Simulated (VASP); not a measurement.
ZrTi: equation of state with PBE

The system is ZrTi.

```xyz
2
Lattice="3.1090 0.0000 0.0000 -1.5545 2.6925 0.0000 0.0000 0.0000 4.9205" Properties=species:S:1:pos:R:3 pbc="T T T"
Zr    0.0000    0.0000    0.0000
Ti    0.0000    1.7950    2.4602
```

The cell comes from a database or a generator and needn't be the stable form of this composition.

```yaml
Program: VASP 6.6.1
Task: equation of state
Functional: PBE
Potentials_or_basis: VASP PAW PBE potentials, release 64 (Zr_sv, Ti_sv)
Cutoff: 520 eV
k_mesh: 10 × 10 × 6
Occupations: fermi-dirac, width 0.05 eV
Spin: no spin polarisation
Further_INCAR_settings: ALGO = Normal; EDIFF = 1e-07; NBANDS = 19
```

| Quantity | Value |
| --- | --- |
| Equilibrium volume | 20.48 Å³/atom |
| Bulk modulus at fixed shape and positions | 98 GPa |
| Pressure derivative of the bulk modulus | 3.5 |

Energy against volume, from the lowest point:
| volume (Å³/atom) | energy (meV/atom) |
| --- | --- |
| 19.359 | 20.32 |
| 19.771 | 7.79 |
| 20.182 | 1.19 |
| 20.594 | 0.00 |
| 21.006 | 3.76 |
| 21.418 | 12.02 |
| 21.830 | 24.42 |

All runs of the series together: 9.4 min on 1 thread of AMD EPYC 7R43 64-Core Processor (Zen 3), on a shared host.

Caveat: the cell was scaled at fixed shape and fractional positions, which overstates the stiffness of a crystal with free parameters, most of all of layers and chains.
